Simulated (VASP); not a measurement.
# Ta2O5 (P2/m) in VASP: notebook

Runs on Ta2O5. Level: r2SCAN. Tasks: single point.

All numbers are computed with VASP 6.6.1; they aren't measurements. Logs are shortened: lines on timing, memory, paths and dates and some standing lists are left out, and cuts for length are marked.

## Step 1: The cell of the first run

The typed cell holds 7 atoms: a = 3.780 Å, b = 3.800 Å, c = 6.842 Å, α = 90.00°, β = 106.05°, γ = 90.00°.

## Step 2: Single point, r2SCAN (biaxial strain in the a-b plane: -1.5 %)

The input, POSCAR:

```
Ta2O5
1.0
    3.7803195323      0.0000000000      0.0000000000
    0.0000000000      3.8000414649      0.0000000000
   -1.8915546197      0.0000000000      6.5758321535
Ta O
2 5
Direct
    0.6456676901      0.0000000000      0.7914242659
    0.3543323099      0.0000000000      0.2085757341
    0.6492941332      0.5000000000      0.7988981267
    0.3507058668      0.5000000000      0.2011018733
    0.1850583630      0.0000000000      0.8702266283
    0.8149416370      0.0000000000      0.1297733717
    0.5000000000      0.0000000000      0.5000000000
```

The input, INCAR.step1:

```
PREC = Accurate
ENCUT = 520
ISMEAR = 0
SIGMA = 0.02
LREAL = False
LASPH = True
NELM = 100
NBANDS = 35
GGA = PE
ALGO = Normal
EDIFF = 1E-4
LWAVE = True
LCHARG = False
```

The input, INCAR.step2:

```
PREC = Accurate
ENCUT = 520
EDIFF = 1E-6
ISMEAR = 0
SIGMA = 0.02
LREAL = False
LASPH = True
NELM = 100
ALGO = Normal
ISIF = 2
LWAVE = False
LCHARG = True
METAGGA = R2SCAN
LMIXTAU = True
LELF = True
LVHAR = True
NBANDS = 35
ISTART = 1
```

The input, KPOINTS:

```
Automatic mesh
0
Gamma
  6 6 4
```

Potentials or basis: VASP PAW PBE potentials, release 64 (Ta_pv, O).

On the command line:

```console
cat potpaw_PBE.64/Ta_pv/POTCAR potpaw_PBE.64/O/POTCAR > POTCAR
cp INCAR.step1 INCAR
mpirun -np 1 vasp_std > vasp.out
cp INCAR.step2 INCAR
mpirun -np 1 vasp_std > vasp.out
```

OUTCAR:

```text
PREC = Accurate
   ENCUT = 520
   EDIFF = 1E-6
   ISMEAR = 0
   LREAL = False
   LASPH = True
   NELM = 100
   ISIF = 2
   METAGGA = R2SCAN
   ISTART = 1

 ion  position               nearest neighbor table
   1  0.646  0.000  0.791-   3 1.90   3 1.90   7 1.92   5 1.96   5 1.96   6 2.22   2 3.33   2 3.33

   2  0.354  0.000  0.209-   4 1.90   4 1.90   7 1.92   6 1.96   6 1.96   5 2.22   1 3.33   1 3.33

   3  0.649  0.500  0.799-   1 1.90   1 1.90
   4  0.351  0.500  0.201-   2 1.90   2 1.90
   5  0.185  0.000  0.870-   1 1.96   1 1.96   2 2.22
   6  0.815  0.000  0.130-   2 1.96   2 1.96   1 2.22
   7  0.500  0.000  0.500-   1 1.92   2 1.92

  LATTYP: Found a simple monoclinic cell.
 ALAT       =     3.7803195323
 B/A-ratio  =     1.0052170015
 C/A-ratio  =     1.8098233117
 COS(beta)  =    -0.2760661878

  Lattice vectors:

 A1 = (   3.7803195323,   0.0000000000,   0.0000000000)
 A2 = (   0.0000000000,  -3.8000414649,   0.0000000000)
 A3 = (  -1.8887649126,   0.0000000000,  -6.5758321535)

Analysis of symmetry for initial positions (statically):
=====================================================================
 Subroutine PRICEL returns:
 Original cell was already a primitive cell.

 Routine SETGRP: Setting up the symmetry group for a
 simple monoclinic supercell.

 Subroutine GETGRP returns: Found  4 space group operations
 (whereof  4 operations were pure point group operations)
 out of a pool of  4 trial point group operations.

The static configuration has the point symmetry C_2h.

Analysis of symmetry for dynamics (positions and initial velocities):
=====================================================================
 Subroutine PRICEL returns:
 Original cell was already a primitive cell.

 Routine SETGRP: Setting up the symmetry group for a
 simple monoclinic supercell.

 Subroutine GETGRP returns: Found  4 space group operations
 (whereof  4 operations were pure point group operations)
 out of a pool of  4 trial point group operations.

The dynamic configuration has the point symmetry C_2h.

 Subroutine INISYM returns: Found  4 space group operations
 (whereof  4 operations are pure point group operations),
 and found     1 'primitive' translations

----------------------------------------------------------------------------------------

                                     Primitive cell

  volume of cell :      94.4643

  direct lattice vectors                    reciprocal lattice vectors
     3.780319532  0.000000000  0.000000000     0.264527903  0.000000000  0.076092115
     0.000000000  3.800041465  0.000000000     0.000000000  0.263155023  0.000000000
    -1.891554620  0.000000000  6.575832154     0.000000000  0.000000000  0.152072008

  length of vectors
     3.780319532  3.800041465  6.842481084     0.275254467  0.263155023  0.152072008

  position of ions in fractional coordinates (direct lattice)
     0.645667690  0.000000000  0.791424266
     0.354332310  0.000000000  0.208575734
     0.649294133  0.500000000  0.798898127
     0.350705867  0.500000000  0.201101873
     0.185058363  0.000000000  0.870226628
     0.814941637  0.000000000  0.129773372
     0.500000000  0.000000000  0.500000000

  ion indices of the primitive-cell ions
   primitive index   ion index
                 1           1
                 2           2
                 3           3
                 4           4
                 5           5
                 6           6
                 7           7

----------------------------------------------------------------------------------------

 KPOINTS: Automatic mesh

Automatic generation of k-mesh.
 Grid dimensions read from file:
 generate k-points for:    6    6    4

 Generating k-lattice:

  Cartesian coordinates                     Fractional coordinates (reciprocal lattice)
     0.044087984  0.000000000  0.012682019     0.166666667  0.000000000  0.000000000
     0.000000000  0.043859171  0.000000000     0.000000000  0.166666667  0.000000000
     0.000000000  0.000000000  0.038018002     0.000000000  0.000000000  0.250000000

  Length of vectors
     0.045875745  0.043859171  0.038018002

  Shift w.r.t. Gamma in fractional coordinates (k-lattice)
     0.000000000  0.000000000  0.000000000

 Subroutine IBZKPT returns following result:
 ===========================================

 Found     56 irreducible k-points:

 Following reciprocal coordinates:
            Coordinates               Weight
  0.000000  0.000000  0.000000      1.000000
  0.166667  0.000000  0.000000      2.000000
  0.333333  0.000000 -0.000000      2.000000
  0.500000  0.000000  0.000000      1.000000
  0.000000  0.166667  0.000000      2.000000
  0.166667  0.166667  0.000000      4.000000
[... 16 lines left out ...]
  0.000000  0.166667  0.250000      4.000000
  0.166667  0.166667  0.250000      4.000000
 [... further k-points ...]
   k-points           NKPTS =     56   k-points in BZ     NKDIM =     56   number of bands    NBANDS=     35
   number of dos      NEDOS =    301   number of ions     NIONS =      7
   total plane-waves  NPLWV =  42336
   dimension x,y,z NGX =    28 NGY =   28 NGZ =   54
   dimension x,y,z NGXF=    56 NGYF=   56 NGZF=  108
   ions per type =               2   5
   NGX,Y,Z   is equivalent  to a cutoff of  12.31, 12.25, 13.12 a.u.
   NGXF,Y,Z  is equivalent  to a cutoff of  24.63, 24.50, 26.24 a.u.
 SYSTEM =  unknown system
   PREC   = accura    normal or accurate (medium, high low for compatibility)
   ISTART =      1    job   : 0-new  1-cont  2-samecut
   ICHARG =      0    charge: 1-file 2-atom 10-const
   ISPIN  =      1    spin polarized calculation?
   LNONCOLLINEAR =      F non collinear calculations
   LSORBIT =      F    spin-orbit coupling
   LASPH  =      T    aspherical Exc in radial PAW
   ENCUT  =  520.0 eV  38.22 Ry    6.18 a.u.   7.03  7.07 12.72*2*pi/ulx,y,z
   NELM   =    100;   NELMIN=  2; NELMDL=  0     # of ELM steps
   EDIFF  = 0.1E-05   stopping-criterion for ELM
   LREAL  =      F    real-space projection
   EDIFFG = 0.1E-04   stopping-criterion for IOM
   NSW    =      0    number of steps for IOM
   IBRION =     -1    ionic relax: 0-MD 1-quasi-New 2-CG
   NFREE  =      0    steps in history (QN), initial steepest desc. (CG)
   ISIF   =      2    stress and relaxation
   ISYM   =      2    0-nonsym 1-usesym 2-fastsym
   POTIM  = 0.5000    time-step for ionic-motion
   TEBEG  =    0.0;   TEEND  =   0.0 temperature during run
   PSTRESS=    0.0 pullay stress
   NELECT =      52.0000    total number of electrons
   NUPDOWN=      -1.0000    fix difference up-down
   EMIN   =  10.00;   EMAX   =-10.00  energy-range for DOS
   EFERMI =   0.00;   METHOD = LEGACY
   ISMEAR =     0;   SIGMA  =   0.02  broadening in eV -4-tet -1-fermi 0-gaus
   EFERMI_NEDOS =   21; number of points for ismear=-14 and -15
   IALGO  =     38    algorithm
   IMIX   =      4    mixing-type and parameters
     AMIX     =   0.40;   BMIX     =  1.00
     AMIX_MAG =   1.60;   BMIX_MAG =  1.00
  volume/ion in A,a.u.               =      13.49        91.07
  Fermi-wavevector in a.u.,A,eV,Ry     =   1.341694  2.535434 24.492423  1.800142
  Thomas-Fermi vector in A             =   2.469907
   LORBIT       =      0    0 simple, 1 ext, 2 COOP (PROOUT), +10 PAW based schemes
   METAGGA = R2SCAN    functional components
   LHFCALC =     F    Hartree Fock is set to
   AEXX    =    0.0000 exact exchange contribution
   IVDW    =     0    specifies the selected vdW correction
   LEPSILON=     F    determine dielectric tensor
   LRPA    =     F    only Hartree local field effects (RPA)
 non-spin polarized calculation
 Gauss-broadening in eV      SIGMA  =   0.02
  energy-cutoff  :      520.00
  volume of cell :       94.46
 maximum number of plane-waves:      2562
   NGX = 15   NGY = 15   NGZ = 25

 number of electron      51.9999977 magnetization

 Free energy of the ion-electron system (eV)
  ---------------------------------------------------
  ext. energy  EPLUGINS =         0.00000000
  ---------------------------------------------------
  free energy    TOTEN  =      -148.41808336 eV

  energy without entropy =     -148.41808336  energy(sigma->0) =     -148.41808336

 E-fermi :   0.9195     XC(G=0): -10.7320

 val. band max:        0.7777263081   @ k =   0.5000   0.5000   0.0000
 cond. band min:       3.5581434642   @ k =   0.0000   0.0000   0.5000
 fundamental gap:      2.7804171561
 Fermi energy:         0.9195225034

 k-point     1 :       0.0000    0.0000    0.0000
  band No.  band energies     occupation
      1     -34.8554      2.00000
      2     -34.6903      2.00000
      3     -34.6332      2.00000
      4     -34.5993      2.00000
      5     -34.5296      2.00000
      6     -34.5101      2.00000
[... 27 lines left out ...]
     34       8.9244      0.00000
     35       9.0251      0.00000

 k-point     2 :       0.1667    0.0000    0.0000
  band No.  band energies     occupation
      1     -34.8539      2.00000
      2     -34.7354      2.00000
      3     -34.6618      2.00000
      4     -34.6033      2.00000
      5     -34.5269      2.00000
      6     -34.5100      2.00000
[... 27 lines left out ...]
     34       8.7342      0.00000
     35       9.4179      0.00000

 k-point     3 :       0.3333    0.0000   -0.0000
  band No.  band energies     occupation
      1     -34.8652      2.00000
      2     -34.8195      2.00000
      3     -34.6979      2.00000
      4     -34.6216      2.00000
      5     -34.5207      2.00000
      6     -34.5106      2.00000
[... 27 lines left out ...]
     34       8.6895      0.00000
     35       9.8828      0.00000

 k-point     4 :       0.5000    0.0000    0.0000
  band No.  band energies     occupation
      1     -34.8792      2.00000
      2     -34.8621      2.00000
      3     -34.6997      2.00000
      4     -34.6366      2.00000
      5     -34.5157      2.00000
      6     -34.5128      2.00000
[... 27 lines left out ...]
     34       9.5040      0.00000
     35      10.0874      0.00000

 k-point     5 :       0.0000    0.1667    0.0000
  band No.  band energies     occupation
      1     -34.8536      2.00000
      2     -34.6887      2.00000
      3     -34.6317      2.00000
      4     -34.5977      2.00000
      5     -34.5737      2.00000
      6     -34.5533      2.00000
[... 638 lines left out ...]
 k-point    22 :      -0.1667    0.0000    0.2500
  band No.  band energies     occupation
      1     -34.8443      2.00000
      2     -34.7366      2.00000
      3     -34.6616      2.00000
      4     -34.6126      2.00000
      5     -34.5265      2.00000
      6     -34.5104      2.00000
[... 27 lines left out ...]
     34       8.3669      0.00000
     35       9.6481      0.00000

 k-point    23 :       0.0000    0.1667    0.2500
  band No.  band energies     occupation
      1     -34.8224      2.00000
      2     -34.6902      2.00000
      3     -34.6308      2.00000
      4     -34.6302      2.00000
      5     -34.5723      2.00000
      6     -34.5547      2.00000
[... 27 lines left out ...]
     34       8.0800      0.00000
     35       9.7895      0.00000

 k-point    24 :       0.1667    0.1667    0.2500
  band No.  band energies     occupation
      1     -34.8098      2.00000
      2     -34.7399      2.00000
      3     -34.6629      2.00000
      4     -34.6375      2.00000
      5     -34.5690      2.00000
      6     -34.5552      2.00000
[... 27 lines left out ...]
     34       8.3309      0.00000
     35      10.3227      0.00000

 [... further k-points ...]
[... 5 lines left out ...]
  --------------------------------------------------------------------------------------
  -------------------------------------------------------------------------------------
  Total        5.0553696      8.5816433     -0.6319198      0.0000000      0.0000000      0.0022676
  in kB       85.7424584    145.5504248    -10.7177835      0.0000000      0.0000000      0.0384605
  external PRESSURE =      73.5250333 kB  Pullay stress =       0.0000000 kB

 VOLUME and BASIS-vectors are now :
 -----------------------------------------------------------------------------
  energy-cutoff  :      520.00
  volume of cell :       94.46
      direct lattice vectors                 reciprocal lattice vectors
     3.780319532  0.000000000  0.000000000     0.264527903  0.000000000  0.076092115
     0.000000000  3.800041465  0.000000000     0.000000000  0.263155023  0.000000000
    -1.891554620  0.000000000  6.575832154     0.000000000  0.000000000  0.152072008

 POSITION                                       TOTAL-FORCE (eV/Angst)
 -----------------------------------------------------------------------------------
      0.94381      0.00000      5.20427         0.000463      0.000000     -0.850775
      0.94496      0.00000      1.37156        -0.000463     -0.000000      0.850775
      0.94338      1.90002      5.25342        -0.000717     -0.000000      0.108471
      0.94539      1.90002      1.32241         0.000717      0.000000     -0.108471
     -0.94650      0.00000      5.72246         0.000599      0.000000      0.307792
      2.83527      0.00000      0.85337        -0.000599     -0.000000     -0.307792
      0.94438      0.00000      3.28792         0.000000     -0.000000      0.000000
 -----------------------------------------------------------------------------------
    total drift:                               -0.000000      0.000000      0.000000

  FREE ENERGIE OF THE ION-ELECTRON SYSTEM (eV)
  ---------------------------------------------------
  free  energy   TOTEN  =      -148.4180833560 eV

  energy  without entropy=     -148.4180833560  energy(sigma->0) =     -148.41808336
```

Wall time 7.6 min (1 thread of Intel Xeon Platinum 8488C (Sapphire Rapids), shared host); peak memory 0.3 GiB.

Results:

```yaml
Free_energy: -148.4181 eV
Pressure: 7.4 GPa
Largest_force: 0.851 eV/Å
Band_gap_on_the_k_mesh: 2.78 eV (least direct gap 3.40 eV)
```

Forces in eV/Å, atoms in the order of the input:
```
Ta   0.000  0.000 -0.851
Ta   0.000  0.000  0.851
O   -0.001  0.000  0.108
O    0.001  0.000 -0.108
O    0.001  0.000  0.308
O   -0.001  0.000 -0.308
O    0.000  0.000  0.000
```

Caveat: the cell differs from its parent crystal (biaxial strain in the a-b plane: -1.5 %); the stress differs along the axes, from -1 to 15 GPa; the PAW data sets were made with another functional, which shifts forces and pressure a little; spin-orbit coupling is left out, which moves the levels of the heavy elements.

## Step 3: Single point, r2SCAN

This run uses another cell than the first one, of 13.78 Å³/atom.

Edit POSCAR of step 2 so:

```diff
@@ -2,5 +2,5 @@
 1.0
-    3.7803195323      0.0000000000      0.0000000000
-    0.0000000000      3.8000414649      0.0000000000
-   -1.8915546197      0.0000000000      6.5758321535
+    3.8378878500      0.0000000000      0.0000000000
+    0.0000000000      3.8579101166      0.0000000000
+   -1.9203600200      0.0000000000      6.5171775555
 Ta O
```

The input, INCAR.step1:

```
  ALGO = Normal
  EDIFF = 1E-4
  ENCUT = 520
  GGA = PE
  ISMEAR = 0
  LASPH = T
  LCHARG = F
  LREAL = F
  LWAVE = T
  NBANDS = 35
  NELM = 80
  PREC = Accurate
  SIGMA = 0.02
```

The input, INCAR.step2:

```
  ALGO = Normal
  EDIFF = 1E-6
  ENCUT = 520
  ISIF = 2
  ISMEAR = 0
  ISTART = 1
  LASPH = T
  LCHARG = F
  LMIXTAU = T
  LREAL = F
  LWAVE = F
  METAGGA = R2SCAN
  NBANDS = 35
  NELM = 80
  PREC = Accurate
  SIGMA = 0.02
```

The input, KPOINTS:

```
k-points
0
Gamma
  6 6 4
```

Potentials or basis: VASP PAW PBE potentials, release 64 (Ta_pv, O).

On the command line:

```console
cat potpaw_PBE.64/Ta_pv/POTCAR potpaw_PBE.64/O/POTCAR > POTCAR
cp INCAR.step1 INCAR
mpirun -np 1 vasp_std > vasp.out
cp INCAR.step2 INCAR
mpirun -np 1 vasp_std > vasp.out
```

It took 8.9 min on 1 thread of Intel Xeon Platinum 8488C (Sapphire Rapids), shared host; peak memory 0.32 GiB.

Results (log left out):

```
Free energy            : -148.5340 eV
Pressure               : 1.3 GPa
Largest force          : 0.025 eV/Å
Band gap on the k mesh : 2.65 eV (least direct gap 3.30 eV)
```

Forces on the atoms (eV/Å):
```
Ta   0.000  0.000  0.025
Ta   0.000  0.000 -0.025
O    0.000  0.000  0.003
O    0.000  0.000 -0.003
O   -0.001  0.000  0.000
O    0.001  0.000  0.000
O    0.000  0.000  0.000
```

Stress tensor (GPa, compression positive):
```
1.11 0.00 0.00
0.00 1.51 0.00
0.00 0.00 1.23
```

Levels at points of the mesh, in eV from the valence-band top:
```
           k point  band 24  band 25  band 26  band 27  band 28  band 29
(0.00, 0.00, 0.00)    -0.83    -0.65    -0.61     2.69     3.09     3.25
(0.50, 0.00, 0.00)    -1.21    -0.95    -0.76     2.98     3.56     4.44
(0.00, 0.50, 0.00)    -1.90    -1.70    -0.32     4.80     5.97     6.17
(0.50, 0.50, 0.00)    -0.66    -0.11     0.00     3.65     5.48     6.06
(0.00, 0.00, 0.50)    -0.89    -0.80    -0.78     2.65     3.13     3.19
(0.50, 0.00, 0.50)    -1.21    -0.95    -0.76     2.98     3.56     4.45
(0.00, 0.50, 0.50)    -1.85    -1.36    -0.33     4.63     5.94     5.97
(0.50, 0.50, 0.50)    -0.66    -0.11     0.00     3.65     5.47     6.06
```

Caveat: the PAW data sets were made with another functional, which shifts forces and pressure a little; spin-orbit coupling is left out, which moves the levels of the heavy elements.

(Part 1 of 2 ends here.)
